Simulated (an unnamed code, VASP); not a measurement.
# ScB2 in VASP and in the unnamed code

INCAR

```
PREC     = Accurate       # precision mode
ENCUT    = 520            # plane-wave cutoff, eV
EDIFF    = 1E-8           # SCF threshold, eV
ISMEAR   = -1             # smearing method
SIGMA    = 0.15           # smearing width, eV
LREAL    = False          # projectors in reciprocal space
LASPH    = True           # aspherical terms in the spheres
NELM     = 100            # most SCF steps
ALGO     = Normal         # electronic algorithm
ISIF     = 2              # what is computed and relaxed
LWAVE    = False          # write WAVECAR
LCHARG   = False          # write CHGCAR
GGA      = PS             # functional
LEFG     = True         
NBANDS   = 16             # bands
```

Contents of KPOINTS:

```
Automatic mesh
0
Gamma
  15 15 12
```

The input POSCAR:

```
ScB2
1.0
    3.1251722012      0.0000000000      0.0000000000
   -1.5625861006      2.7064785174      0.0000000000
    0.0000000000      0.0000000000      3.4881415644
Sc B
1 2
Direct
    0.0000000000      0.0000000000      0.0000000000
    0.3333333333      0.6666666667      0.5000000000
    0.6666666667      0.3333333333      0.5000000000
```

Input for the unnamed code:

```yaml
crystal:
  lattice:
    - [3.1251722012, 0.0, 0.0]
    - [-1.5625861006, 2.7064785174, 0.0]
    - [0.0, 0.0, 3.4881415644]
  atoms:
    - { symbol: Sc, position: [0.0, 0.0, 0.0] }
    - { symbol: B, position: [0.3333333333, 0.6666666667, 0.5] }
    - { symbol: B, position: [0.6666666667, 0.3333333333, 0.5] }
basis:
  ecutwfc: 420
kpoints:
  mp_grid: { grid: [15, 15, 12] }
hamiltonian:
  xc: pbesol
scf:
  occupations: { method: fermi_dirac, width: 0.15 }
output:
  forces: true
  stress: true
  eigenvalues: true
  efg: {}
checkpoint:
  read: start.run
  write: ck
  compress: false
  write_wavefunctions: false
  write_every: 100000
```

Alike in both runs: task electric field gradients; functional PBEsol; k mesh 15 × 15 × 12; occupations fermi-dirac, width 0.15 eV; no spin polarisation.

|  | VASP | unnamed code |
| --- | --- | --- |
| version | VASP 6.6.1 | unnamed code |
| potentials or method | VASP PAW PBE potentials, release 64 (Sc_sv, B), cutoff 520 eV | scalar-relativistic, plane waves, PAW |
| valence electrons in the cell | 17 | 17 |

```csv
,VASP,unnamed code,unnamed code less VASP
gap on the k mesh at the Fermi level (eV),none,none,-
pressure (GPa),0.5,0.0,-0.55
"traceless stress, the component that is largest in VASP (GPa)",0.09,0.00,-0.084
size of Vzz on the site where it differs most (V/Å²),7.0,5.4,-1.62
```

VASP's potentials were made for PBE, not for PBEsol. A gap of «none» marks a metal or a gap that the smearing closes. With one functional, cell and mesh, what is left measures potentials, basis and numerics.

Run times:

|  | VASP | unnamed code |
| --- | --- | --- |
| wall time | not given | 3.5 s |
| run on | 1 core | 1 thread |
| processor | Intel Xeon Platinum 8488C (Sapphire Rapids) | not recorded |
| launch command | `mpirun -np 1 vasp_std > vasp.out` | `dft run input.yaml --threads 1 --pin off --max-ram 2560MiB --backend cpu --events-out ev --progress --plain --runs-dir out` |

Each run was timed once on a shared host, so it is rough. A run may also have computed things that aren't shown. The unnamed code was a development build.
